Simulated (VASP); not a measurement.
# MnRu (P-6m2) in VASP: notebook, part 2 of 2

VASP 6.6.1. Earlier steps stand in the parts before.

## Step 4: Single point, PBEsol, collinear spin, ferromagnetic start

Input file INCAR:

```
SYSTEM = MnRu
PREC     = Accurate       ! precision mode
ENCUT    = 520            ! plane-wave cutoff, eV
EDIFF    = 1E-6           ! SCF threshold, eV
ISMEAR   = -1             ! smearing method
SIGMA    = 0.05           ! smearing width, eV
LREAL    = .FALSE.        ! projectors in reciprocal space
LASPH    = .TRUE.         ! aspherical terms in the spheres
NELM     = 150            ! most SCF steps
ALGO     = Normal         ! electronic algorithm
ISIF     = 2              ! what is computed and relaxed
LWAVE    = .FALSE.        ! write WAVECAR
LCHARG   = .TRUE.         ! write CHGCAR
ISPIN    = 2              ! spin polarisation
MAGMOM   = 1.6 1.6        ! initial moments
LORBIT   = 11             ! projections on sites
NUPDOWN  = 3.2            ! fixed moment
LMAXMIX  = 4              ! l up to which the mixer works
GGA      = PS             ! functional
LELF     = .TRUE.         ! ELF
LVHAR    = .TRUE.       
NBANDS   = 24             ! bands
```

Input file KPOINTS:

```
regular mesh
0
G
  13 13 7
  0 0 0
```

Input file POSCAR:

```
MnRu
1.0
    2.6252191426      0.0000000000      0.0000000000
   -1.3126095713      2.2735064680      0.0000000000
    0.0000000000      0.0000000000      4.0655071500
Mn Ru
1 1
Direct
    0.6666666667      0.3333333333      0.5000000000
    0.3333333333      0.6666666667      0.0000000000
```

Potentials or basis: VASP PAW PBE potentials, release 64 (Mn_pv, Ru_pv).

Command:

```sh
$ cat potpaw_PBE.64/Mn_pv/POTCAR potpaw_PBE.64/Ru_pv/POTCAR > POTCAR
$ mpirun -np 1 vasp_std > vasp.out
```

OUTCAR:

```text
SYSTEM = MnRu
   PREC = Accurate
   ENCUT = 520
   EDIFF = 1E-6
   ISMEAR = -1
   LREAL = .FALSE.
   LASPH = .TRUE.
   NELM = 150
   ISIF = 2
   ISPIN = 2
   LORBIT = 11
   NUPDOWN = 3.2
   GGA = PS

 ion  position               nearest neighbor table
   1  0.667  0.333  0.500-   2 2.54   2 2.54   2 2.54   2 2.54   2 2.54   2 2.54
   2  0.333  0.667  0.000-   1 2.54   1 2.54   1 2.54   1 2.54   1 2.54   1 2.54

  LATTYP: Found a hexagonal cell.
 ALAT       =     2.6252191426
 C/A-ratio  =     1.5486353440

  Lattice vectors:

 A1 = (   2.6252191426,   0.0000000000,   0.0000000000)
 A2 = (  -1.3126095713,   2.2735064680,   0.0000000000)
[... 1510 lines left out ...]

 VOLUME and BASIS-vectors are now :
 -----------------------------------------------------------------------------
  energy-cutoff  :      520.00
  volume of cell :       24.26
      direct lattice vectors                 reciprocal lattice vectors
     2.625219143  0.000000000  0.000000000     0.380920581  0.219924600  0.000000000
    -1.312609571  2.273506468  0.000000000     0.000000000  0.439849199  0.000000000
     0.000000000  0.000000000  4.065507150     0.000000000  0.000000000  0.245971773

 POSITION                                       TOTAL-FORCE (eV/Angst)
 -----------------------------------------------------------------------------------
      1.31261      0.75784      2.03275        -0.000000     -0.000000      0.000000
     -0.00000      1.51567      0.00000         0.000000      0.000000      0.000000
 -----------------------------------------------------------------------------------
    total drift:                               -0.000001      0.000001      0.000000

  FREE ENERGIE OF THE ION-ELECTRON SYSTEM (eV)
  ---------------------------------------------------
  free  energy   TOTEN  =       -19.1531965243 eV

  energy  without entropy=      -19.1347445706  energy(sigma->0) =      -19.14397055

 total charge

# of ion       s       p       d       tot
------------------------------------------
    1        0.401   6.368   5.100  11.870
    2        0.443   6.327   6.101  12.871
--------------------------------------------------
tot          0.844  12.695  11.201  24.740

 magnetization (x)

# of ion       s       p       d       tot
------------------------------------------
    1        0.009   0.055   2.777   2.841
    2       -0.007   0.029   0.172   0.194
--------------------------------------------------
tot          0.001   0.085   2.949   3.035
```

stdout:

```text
POSCAR found type information on POSCAR MnRu
 POSCAR found :  2 types and       2 ions
 scaLAPACK will be used
 -----------------------------------------------------------------------------
|                                                                             |
|                                                                             |
|     You enforced a specific xc type in the INCAR file but a different       |
|     I HOPE YOU KNOW WHAT YOU ARE DOING!                                     |
|                                                                             |
 -----------------------------------------------------------------------------

 LDA part: xc-table for (Slater+PW92), standard interpolation
 POSCAR, INCAR and KPOINTS ok, starting setup
 FFT: planning ... GRIDC
 FFT: planning ... GRID_SOFT
 FFT: planning ... GRID
 WAVECAR not read
 entering main loop
```

It took 64 s on 1 thread of AMD EPYC 7R13 (Zen 3), shared host; peak memory 0.17 GiB.

What came out:

```
Free energy                                           : -19.1532 eV
Pressure                                              : 21.3 GPa
Net moment                                            : 3.20 μB per cell
Site moments                                          : Mn +2.84; Ru +0.19 μB
Valence electrons inside the program's atomic spheres : Mn 11.87; Ru 12.87
```

Caveat: the stress differs along the axes, from 14 to 25 GPa; the PAW data sets were made with another functional, which shifts forces and pressure a little; the total moment is fixed, so each spin has its own Fermi level and the state may be an excited one.

## Step 5: Single point, PBEsol, collinear spin, ferromagnetic start

Input file INCAR:

```
PREC = Accurate
ENCUT = 520
EDIFF = 1E-7
ISMEAR = -1
SIGMA = 0.05
LREAL = False
LASPH = True
NELM = 150
ALGO = Normal
ISIF = 2
LWAVE = False
LCHARG = True
ISPIN = 2
MAGMOM = 1.6 1.6
LORBIT = 11
NUPDOWN = 3.2
LMAXMIX = 4
GGA = PS
LELF = True
LVHAR = True
NBANDS = 24
```

Input file KPOINTS:

```
regular mesh
0
Gamma
  13 13 7
```

POSCAR is that of step 4.

Command:

```sh
$ cat potpaw_PBE.64/Mn_pv/POTCAR potpaw_PBE.64/Ru_pv/POTCAR > POTCAR
$ mpirun -np 1 vasp_std > vasp.out
```

Wall time 73 s (1 thread of AMD EPYC 7R13 (Zen 3), shared host); peak memory 0.17 GiB.

Results (log left out):

```
Free energy                                           : -19.1532 eV
Pressure                                              : 21.3 GPa
Net moment                                            : 3.20 μB per cell
Site moments                                          : Mn +2.84; Ru +0.19 μB
Valence electrons inside the program's atomic spheres : Mn 11.87; Ru 12.87
```

Stress tensor (GPa, compression positive):
```
25.13  0.00  0.00
 0.00 25.13  0.00
 0.00  0.00 13.77
```

Caveat: the stress differs along the axes, from 14 to 25 GPa; the PAW data sets were made with another functional, which shifts forces and pressure a little; the total moment is fixed, so each spin has its own Fermi level and the state may be an excited one.

## Step 6: Overview

```tsv
fixed moment (μB)	pressure (GPa)	moment (μB)
1.8	5.0	1.80
2.4	11.2	2.40
3.2	21.3	3.20
```

Alike in all rows: task single point; level PBEsol; potentials or basis VASP PAW PBE potentials, release 64 (Mn_pv, Ru_pv); spin collinear, ferromagnetic start; cell as given; k mesh 13 × 13 × 7; cutoff (eV) 520; smearing fermi-dirac 0.05 eV.

Caveats: the PAW data sets were made with another functional, which shifts forces and pressure a little; the total moment is fixed, so each spin has its own Fermi level and the state may be an excited one; the cell stands under pressure (at least some runs); the stress differs along the axes, from 14 to 25 GPa (at least some runs).

Total energies depend on the potentials used, so only differences within one code and one set of settings carry meaning.
